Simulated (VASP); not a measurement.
# Te2Au: accuracy against cost in the k-mesh and plane-wave cutoff

A convergence test on Te2Au: the k-mesh and plane-wave cutoff. The atoms are off their equilibrium sites, so that forces can be compared too. The series runs use LDA. The k-mesh tried: 2 2 2; 3 3 2; 3 3 3; 4 4 3; 5 5 4; 7 7 5; 9 9 7; 11 11 8. The plane-wave cutoff tried: ENCUT = 140; ENCUT = 170; ENCUT = 210; ENCUT = 230; ENCUT = 260; ENCUT = 300; ENCUT = 370; ENCUT = 460. The atoms of the start are displaced at random from the sites of a C2/m cell.

Program: VASP 6.6.1. Level of theory: LDA; plane waves and PAW (Te, Au). Results are calculated unless marked as measured.

### Step 1. The starting structure

It takes space group P1 (No. 1, triclinic). Conventional cell: a = 4.221 Å, b = 4.221 Å, c = 5.070 Å, α = 89.97°, β = 89.97°, γ = 63.07°. Te has 3 Au at 2.66 to 3.03 Å and 2 Te at 3.16 to 3.17 Å nearest. Te has 3 Au at 2.65 to 2.98 Å and 2 Te at 3.16 to 3.17 Å nearest. Nearest to Au lie 6 Te at 2.65 to 3.03 Å. Farther neighbours and most contacts between anions are not listed.

As a file:

```xyz
3
Lattice="3.5974 -2.2073 0.0000 3.5974 2.2073 0.0000 -0.0034 0.0000 5.0703" Properties=species:S:1:pos:R:3 pbc="T T T"
Te    5.0160    0.0020    1.4917
Te    2.2285    0.0094    3.6108
Au    0.0114    0.0205   -0.0131
```

### Step 2. K-mesh: 2 2 2

The sum over the zone converges with the mesh, fast for insulators and slowly for metals. LDA, the lowest rung, knows the local density alone.

INCAR

```
SYSTEM = Te2Au
PREC = Accurate
ENCUT = 400
EDIFF = 1E-06
NELM = 100
ISMEAR = -1
SIGMA = 0.05
LREAL = .FALSE.
ALGO = Normal
GGA = CA
NBANDS = 17
LASPH = .TRUE.
LORBIT = 11
LWAVE = .FALSE.
LCHARG = .FALSE.
NCORE = 4
ISIF = 2
```

POSCAR

```
Te2Au
1.0
    3.5973500000     -2.2073000000      0.0000000000
    3.5973500000      2.2073000000      0.0000000000
   -0.0033627501      0.0000000000      5.0702988849
Te Au
2 1
Direct
    0.6968720000      0.6977700000      0.2942090000
    0.3079330000      0.3122110000      0.7121490000
   -0.0030480000      0.0062200000     -0.0025790000
```

KPOINTS

```
Automatic mesh
0
Gamma
2 2 2
0 0 0
```

The projector-augmented-wave data sets are Te and Au (PBE family, release 64).

Command:

```console
$ mpirun -np 4 vasp_std
```

Log:

```text
[banner, memory and clock lines left out]
running    4 mpi-ranks, on    1 nodes
 distrk:  each k-point on    4 cores,    1 groups
 distr:  one band on    4 cores,    1 groups

 POSCAR found type information on POSCAR TeAu
 POSCAR found :  2 types and       3 ions
|                                                                             |
|               ----> ADVICE to this user running VASP <----                  |
|                                                                             |
|     You enforced a specific xc type in the INCAR file but a different       |
|     [... a line on the potential file left out ...]
|     I HOPE YOU KNOW WHAT YOU ARE DOING!                                     |
|                                                                             |

 LDA part: xc-table for (Slater(with rela. corr.)+CA(PZ))
 , standard interpolation
 POSCAR, INCAR and KPOINTS ok, starting setup
 FFT: planning ... GRIDC
 FFT: planning ... GRID_SOFT
 FFT: planning ... GRID
 WAVECAR not read
 entering main loop
       N       E                     dE             d eps       ncg     rms          rms(c)
DAV:   1     0.968877551583E+02    0.96888E+02   -0.81956E+03   272   0.903E+02
DAV:   2    -0.906405035194E+01   -0.10595E+03   -0.10357E+03   346   0.188E+02
DAV:   3    -0.129205094778E+02   -0.38565E+01   -0.38372E+01   308   0.372E+01
DAV:   4    -0.129720349540E+02   -0.51525E-01   -0.51516E-01   353   0.462E+00
DAV:   5    -0.129724825673E+02   -0.44761E-03   -0.44761E-03   339   0.356E-01    0.125E+01
DAV:   6    -0.123052711670E+02    0.66721E+00   -0.60519E+00   276   0.192E+01    0.102E+01
DAV:   7    -0.121379532677E+02    0.16732E+00   -0.48986E-01   278   0.664E+00    0.467E+00
DAV:   8    -0.121229205816E+02    0.15033E-01   -0.10135E-01   279   0.237E+00    0.129E+00
DAV:   9    -0.121186275935E+02    0.42930E-02   -0.18966E-02   277   0.115E+00    0.666E-01
DAV:  10    -0.121183719642E+02    0.25563E-03   -0.76613E-04   282   0.176E-01    0.405E-01
DAV:  11    -0.121180115597E+02    0.36040E-03   -0.71738E-04   279   0.235E-01    0.660E-02
DAV:  12    -0.121179983905E+02    0.13169E-04   -0.17357E-04   296   0.967E-02    0.683E-02
DAV:  13    -0.121179992970E+02   -0.90650E-06   -0.68155E-06   270   0.160E-02
   1 F= -.12117999E+02 E0= -.12109186E+02  d E =-.176263E-01
```

The job ended after 2.4 s (4 MPI ranks of AMD EPYC 7R43, shared host; peak memory 0.32 GiB; 7.1 s of CPU time).

The logs omit lines about the potential files and the build; timing stands in the text.

Parts of OUTCAR (step 2):

```text
ion  position               nearest neighbor table
   1  0.697  0.698  0.294-   3 2.66   3 3.01   3 3.03   2 3.16   2 3.17   2 3.50
   2  0.308  0.312  0.712-   3 2.65   3 2.97   3 2.98   1 3.16   1 3.17   1 3.50
   3  0.997  0.006  0.997-   2 2.65   1 2.66   2 2.97   2 2.98   1 3.01   1 3.03

  LATTYP: Found a base centered monoclinic cell.
 ALAT       =     7.1947000000
 B/A-ratio  =     0.6135905597
 C/A-ratio  =     0.7047270908
 COS(beta)  =    -0.0006632251

 Subroutine GETGRP returns: Found  1 space group operations
 (whereof  1 operations were pure point group operations)

The static configuration has the point symmetry C_1 .

 Found      8 irreducible k-points:

   k-points           NKPTS =      8   k-points in BZ     NKDIM =      8   number of bands    NBANDS=     17

   dimension x,y,z NGX =    28 NGY =   28 NGZ =   36
   dimension x,y,z NGXF=    56 NGYF=   56 NGZF=   72

   ENCUT  =  400.0 eV  29.40 Ry    5.42 a.u.   6.88  6.88  8.27*2*pi/ulx,y,z

   NELECT =      23.0000    total number of electrons

 k-points in reciprocal lattice and weights: Automatic mesh
   0.00000000  0.00000000  0.00000000       0.125
   0.50000000  0.00000000  0.00000000       0.125
   0.00000000  0.50000000  0.00000000       0.125
   0.50000000  0.50000000  0.00000000       0.125
   0.00000000  0.00000000  0.50000000       0.125
   0.50000000  0.00000000  0.50000000       0.125
   0.00000000  0.50000000  0.50000000       0.125
   0.50000000  0.50000000  0.50000000       0.125

 average (electrostatic) potential at core
       1 -87.4694       2 -87.5087       3 -66.8414

 E-fermi :   7.0046

 k-point     1 :       0.0000    0.0000    0.0000
  band No.  band energies     occupation
    ...
      6       2.5904      2.00000
      7       2.6287      2.00000
      8       3.5281      2.00000
      9       5.9195      2.00000
     10       6.0058      2.00000
     11       7.1329      0.14284
     12       7.1574      0.08994
     13       7.8619      0.00000
     14       9.6782      0.00000
     15      10.0655      0.00000
    ...

 k-point     2 :       0.5000    0.0000    0.0000
  band No.  band energies     occupation
    ...
      8       3.4212      2.00000
      9       3.6214      2.00000
     10       3.9227      2.00000
     11       4.7531      2.00000
     12       5.7686      2.00000
     13       8.7629      0.00000
     14      10.9631      0.00000
     15      12.1520      0.00000
     16      12.2486      0.00000
     17      12.9646      0.00000

 k-point     3 :       0.0000    0.5000    0.0000
  band No.  band energies     occupation
    ...
      8       3.4191      2.00000
      9       3.6240      2.00000
     10       3.9193      2.00000
     11       4.7447      2.00000
     12       5.7909      2.00000
     13       8.7514      0.00000
     14      10.9806      0.00000
     15      12.1285      0.00000
     16      12.2397      0.00000
     17      12.9669      0.00000

  Total       -0.2967657     -1.3889129     -2.3991342     -0.0253110     -0.0208723     -0.5711446
  in kB       -5.9049551    -27.6361789    -47.7372634     -0.5036299     -0.4153107    -11.3644658
  external PRESSURE =     -27.0927991 kB  Pullay stress =       0.0000000 kB

  energy-cutoff  :      400.00
  volume of cell :       80.52
      direct lattice vectors                 reciprocal lattice vectors
     3.597350000 -2.207300000  0.000000000     0.138991202 -0.226521089  0.000092182
     3.597350000  2.207300000  0.000000000     0.138991202  0.226521089  0.000092182
    -0.003362750  0.000000000  5.070298885     0.000000000  0.000000000  0.197227032

 POSITION                                       TOTAL-FORCE (eV/Angst)
 -----------------------------------------------------------------------------------
      5.01603      0.00198      1.49173         0.693153      0.031136      0.537019
      2.22848      0.00944      3.61081        -0.724032      0.015594     -0.633566
      3.60541     -2.18684      5.05722         0.030879     -0.046730      0.096547
 -----------------------------------------------------------------------------------
    total drift:                               -0.000000      0.000101     -0.000047

  FREE ENERGIE OF THE ION-ELECTRON SYSTEM (eV)
  ---------------------------------------------------
  free  energy   TOTEN  =       -12.1179992970 eV

  energy  without entropy=      -12.1003729827  energy(sigma->0) =      -12.10918614

 total charge
# of ion       s       p       d       tot
------------------------------------------
    1        1.423   1.817   0.053   3.293
    2        1.423   1.816   0.056   3.295
    3        0.639   0.352   8.682   9.672
--------------------------------------------------
tot          3.485   3.985   8.791  16.261

[... 3 further parts left out ...]
```

This run has no spin polarisation. Its electron count is odd, so without a moment it is a metal by construction. The PAW data sets were made with PBE, though LDA sets exist; this is a small mismatch.

Numbers from this step:

```
SCF cycles              : 13
electrons               : 23
bands                   : 17
irreducible k-points    : 8
symmetry operations     : 1
free energy (TOTEN)     : -12.12 eV
energy at zero smearing : -12.11 eV
Fermi energy            : 7.005 eV
pressure                : -2.709 GPa
metallic                : yes
```

The series starts at -4.0364 eV an atom and -2.71 GPa, after 13 cycles in 2.4 s.

### Step 3. K-mesh: 3 3 2

Changes to INCAR since step 2:

```diff
@@ -15,3 +15,4 @@
 LCHARG = .FALSE.
-NCORE = 4
+KPAR = 2
+NCORE = 2
 ISIF = 2
```

POSCAR is that of step 2.

KPOINTS

```
Automatic mesh
0
Gamma
3 3 2
0 0 0
```

Command:

```console
$ mpirun -np 4 vasp_std
```

Log:

```text
[banner, memory and clock lines left out]
running    4 mpi-ranks, on    1 nodes
[...]
[... a notice as in an earlier step ...]

 LDA part: xc-table for (Slater(with rela. corr.)+CA(PZ))
 , standard interpolation
 POSCAR, INCAR and KPOINTS ok, starting setup
[...]
entering main loop
       N       E                     dE             d eps       ncg     rms          rms(c)
DAV:   1     0.916020583180E+02    0.91602E+02   -0.81702E+03   340   0.904E+02
DAV:   2    -0.946356996046E+01   -0.10107E+03   -0.98566E+02   430   0.184E+02
DAV:   3    -0.130701833529E+02   -0.36066E+01   -0.35743E+01   405   0.359E+01
DAV:   4    -0.131183321758E+02   -0.48149E-01   -0.48137E-01   476   0.436E+00
[...]
DAV:  11    -0.123585172952E+02    0.48184E-04   -0.99738E-05   417   0.912E-02    0.446E-02
DAV:  12    -0.123585113737E+02    0.59214E-05   -0.66230E-05   412   0.708E-02    0.228E-02
DAV:  13    -0.123585109474E+02    0.42630E-06   -0.44186E-06   396   0.176E-02
   1 F= -.12358511E+02 E0= -.12347738E+02  d E =-.215463E-01
```

It took 2.6 s on 4 MPI ranks; peak memory 0.42 GiB.

From OUTCAR (step 3):

```text
  Total       -1.1550523     -1.9545383     -1.7648891     -0.0491577     -0.0655082     -0.1989845
  in kB      -22.9828887    -38.8908239    -35.1172414     -0.9781260     -1.3034633     -3.9593338
  external PRESSURE =     -32.3303180 kB  Pullay stress =       0.0000000 kB

 POSITION                                       TOTAL-FORCE (eV/Angst)
 -----------------------------------------------------------------------------------
      5.01603      0.00198      1.49173         0.451691      0.029999     -0.145011
      2.22848      0.00944      3.61081        -0.471188      0.011466      0.033508
      3.60541     -2.18684      5.05722         0.019497     -0.041465      0.111504
 -----------------------------------------------------------------------------------
    total drift:                                0.000010      0.000076     -0.000024

  FREE ENERGIE OF THE ION-ELECTRON SYSTEM (eV)
  ---------------------------------------------------
  free  energy   TOTEN  =       -12.3585109474 eV

  energy  without entropy=      -12.3369646053  energy(sigma->0) =      -12.34773778

[... 1 part as in an earlier step ...]

[... 2 further parts left out ...]
[key lines of the parts left out:]
E-fermi :   7.0472
```

Against the run before the energy moves by -79.52 meV an atom and the pressure by -0.52 GPa, after 13 cycles in 2.6 s.

### Step 4. K-mesh: 3 3 3

INCAR is that of step 3.

POSCAR is that of step 3.

KPOINTS

```
Automatic mesh
0
Gamma
3 3 3
0 0 0
```

Command:

```console
$ mpirun -np 4 vasp_std
```

Log:

```text
[... set-up lines as in an earlier step ...]
 entering main loop
       N       E                     dE             d eps       ncg     rms          rms(c)
DAV:   1     0.898878634140E+02    0.89888E+02   -0.81705E+03   484   0.903E+02
DAV:   2    -0.949930051344E+01   -0.99387E+02   -0.97395E+02   587   0.184E+02
DAV:   3    -0.130611994648E+02   -0.35619E+01   -0.35375E+01   563   0.357E+01
DAV:   4    -0.131101438282E+02   -0.48944E-01   -0.48933E-01   691   0.448E+00
[...]
DAV:  11    -0.123181246349E+02    0.48445E-04   -0.10872E-04   564   0.990E-02    0.434E-02
DAV:  12    -0.123181200341E+02    0.46008E-05   -0.58449E-05   558   0.652E-02    0.239E-02
DAV:  13    -0.123181195259E+02    0.50823E-06   -0.33275E-06   467   0.155E-02
   1 F= -.12318120E+02 E0= -.12306905E+02  d E =-.224288E-01
```

Elapsed: 3 s, on 4 MPI ranks; peak memory 0.41 GiB.

From OUTCAR (step 4):

```text
  Total       -0.7764102     -2.7572154     -1.2846647     -0.0438961     -0.0500948     -0.8128239
  in kB      -15.4487804    -54.8622572    -25.5618782     -0.8734309     -0.9967721    -16.1733303
  external PRESSURE =     -31.9576386 kB  Pullay stress =       0.0000000 kB

 POSITION                                       TOTAL-FORCE (eV/Angst)
 -----------------------------------------------------------------------------------
      5.01603      0.00198      1.49173        -0.164537      0.030083     -0.046702
      2.22848      0.00944      3.61081         0.135558      0.015607     -0.063932
      3.60541     -2.18684      5.05722         0.028979     -0.045690      0.110633
 -----------------------------------------------------------------------------------
    total drift:                                0.000016      0.000075     -0.000018

  FREE ENERGIE OF THE ION-ELECTRON SYSTEM (eV)
  ---------------------------------------------------
  free  energy   TOTEN  =       -12.3181195259 eV

  energy  without entropy=      -12.2956907394  energy(sigma->0) =      -12.30690513

[... 1 part as in an earlier step ...]

[... 2 further parts left out ...]
[key lines of the parts left out:]
E-fermi :   7.0502
```

Against the run before the energy moves by +13.61 meV an atom and the pressure by +0.04 GPa, after 13 cycles in 3 s.

### Step 5. K-mesh: 4 4 3

Changes to INCAR since step 4:

```diff
@@ -15,4 +15,3 @@
 LCHARG = .FALSE.
-KPAR = 2
-NCORE = 2
+KPAR = 4
 ISIF = 2
```

POSCAR is that of step 4.

KPOINTS

```
Automatic mesh
0
Gamma
4 4 3
0 0 0
```

Command:

```console
$ mpirun -np 4 vasp_std
```

Log:

```text
[banner, memory and clock lines left out]
running    4 mpi-ranks, on    1 nodes
[...]
[... a notice as in an earlier step ...]

 LDA part: xc-table for (Slater(with rela. corr.)+CA(PZ))
 , standard interpolation
 POSCAR, INCAR and KPOINTS ok, starting setup
[...]
entering main loop
       N       E                     dE             d eps       ncg     rms          rms(c)
DAV:   1     0.931635468980E+02    0.93164E+02   -0.81487E+03   900   0.899E+02
DAV:   2    -0.924021748695E+01   -0.10240E+03   -0.99630E+02  1121   0.185E+02
DAV:   3    -0.130240461821E+02   -0.37838E+01   -0.37583E+01  1021   0.368E+01
DAV:   4    -0.130769334034E+02   -0.52887E-01   -0.52872E-01  1225   0.465E+00
[...]
DAV:  11    -0.123138743531E+02    0.47854E-04   -0.13197E-04  1057   0.105E-01    0.362E-02
DAV:  12    -0.123138730281E+02    0.13250E-05   -0.37608E-05   993   0.476E-02    0.294E-02
DAV:  13    -0.123138726643E+02    0.36380E-06   -0.13922E-06   596   0.903E-03
   1 F= -.12313873E+02 E0= -.12306840E+02  d E =-.140661E-01
```

Wall time 5.4 s (4 MPI ranks); peak memory 0.52 GiB.

OUTCAR, selected parts (step 5):

```text
  Total       -0.7490446     -2.9478084     -1.4241147     -0.0228390     -0.0198600     -0.9211995
  in kB      -14.9042681    -58.6546193    -28.3366132     -0.4544432     -0.3951685    -18.3297550
  external PRESSURE =     -33.9651669 kB  Pullay stress =       0.0000000 kB

 POSITION                                       TOTAL-FORCE (eV/Angst)
 -----------------------------------------------------------------------------------
      5.01603      0.00198      1.49173        -0.275938      0.029434     -0.072202
      2.22848      0.00944      3.61081         0.259733      0.009946     -0.030517
      3.60541     -2.18684      5.05722         0.016205     -0.039380      0.102719
 -----------------------------------------------------------------------------------
    total drift:                                0.000015      0.000084     -0.000036

  FREE ENERGIE OF THE ION-ELECTRON SYSTEM (eV)
  ---------------------------------------------------
  free  energy   TOTEN  =       -12.3138726643 eV

  energy  without entropy=      -12.2998065925  energy(sigma->0) =      -12.30683963

[... 1 part as in an earlier step ...]

[... 2 further parts left out ...]
[key lines of the parts left out:]
E-fermi :   7.0236
```

Against the run before the energy moves by +0.02 meV an atom and the pressure by -0.20 GPa, after 13 cycles in 5.4 s.

### Step 6. K-mesh: 5 5 4

INCAR is that of step 5.

POSCAR is that of step 5.

KPOINTS

```
Automatic mesh
0
Gamma
5 5 4
0 0 0
```

Command:

```console
$ mpirun -np 4 vasp_std
```

Log:

```text
[... set-up lines as in an earlier step ...]
 entering main loop
       N       E                     dE             d eps       ncg     rms          rms(c)
DAV:   1     0.903572766943E+02    0.90357E+02   -0.82241E+03  1798   0.901E+02
DAV:   2    -0.941377050158E+01   -0.99771E+02   -0.97218E+02  2231   0.184E+02
DAV:   3    -0.129986393812E+02   -0.35849E+01   -0.35652E+01  2016   0.360E+01
DAV:   4    -0.130473832113E+02   -0.48744E-01   -0.48678E-01  2515   0.447E+00
[...]
DAV:  11    -0.122953371868E+02    0.80259E-04   -0.18102E-04  1972   0.128E-01    0.417E-02
DAV:  12    -0.122953332079E+02    0.39788E-05   -0.74256E-05  2005   0.692E-02    0.311E-02
DAV:  13    -0.122953326612E+02    0.54674E-06   -0.35414E-06  1770   0.154E-02
   1 F= -.12295333E+02 E0= -.12288267E+02  d E =-.141315E-01
```

Elapsed: 8.8 s, on 4 MPI ranks; peak memory 0.6 GiB.

Parts of OUTCAR (step 6):

```text
  Total       -0.8348475     -2.6704178     -1.4473977     -0.0157619      0.0103798     -0.7088996
  in kB      -16.6115494    -53.1351825    -28.7998908     -0.3136251      0.2065339    -14.1054750
  external PRESSURE =     -32.8488742 kB  Pullay stress =       0.0000000 kB

 POSITION                                       TOTAL-FORCE (eV/Angst)
 -----------------------------------------------------------------------------------
      5.01603      0.00198      1.49173        -0.149361      0.013696     -0.056035
      2.22848      0.00944      3.61081         0.138499      0.023601     -0.049304
      3.60541     -2.18684      5.05722         0.010863     -0.037296      0.105339
 -----------------------------------------------------------------------------------
    total drift:                                0.000013      0.000080     -0.000020

  FREE ENERGIE OF THE ION-ELECTRON SYSTEM (eV)
  ---------------------------------------------------
  free  energy   TOTEN  =       -12.2953326612 eV

  energy  without entropy=      -12.2812011556  energy(sigma->0) =      -12.28826691

[... 1 part as in an earlier step ...]

[... 2 further parts left out ...]
[key lines of the parts left out:]
E-fermi :   7.0416
```

Against the run before the energy moves by +6.19 meV an atom and the pressure by +0.11 GPa, after 13 cycles in 8.8 s.

[end of part 1 of 3]

[Lines on the potential files, build, host, timing and source positions are cut from VASP's logs without a mark.]

[Logs are printed without paths, hosts, clocks, repeated set-up lines and the standing remarks that a program may print on its own settings, such as how far it seeks lower states.]

[Hosts, paths, dates, database ids (printed as entryN), source tags and the programs' standing remarks are cut or masked in the printed files.]

[A measured line is paired with the nearest computed mode of its activity, which favours agreement.]

[In band tables of VASP the shares of atoms and orbitals are scaled to a sum of 1 inside the atoms' spheres.]
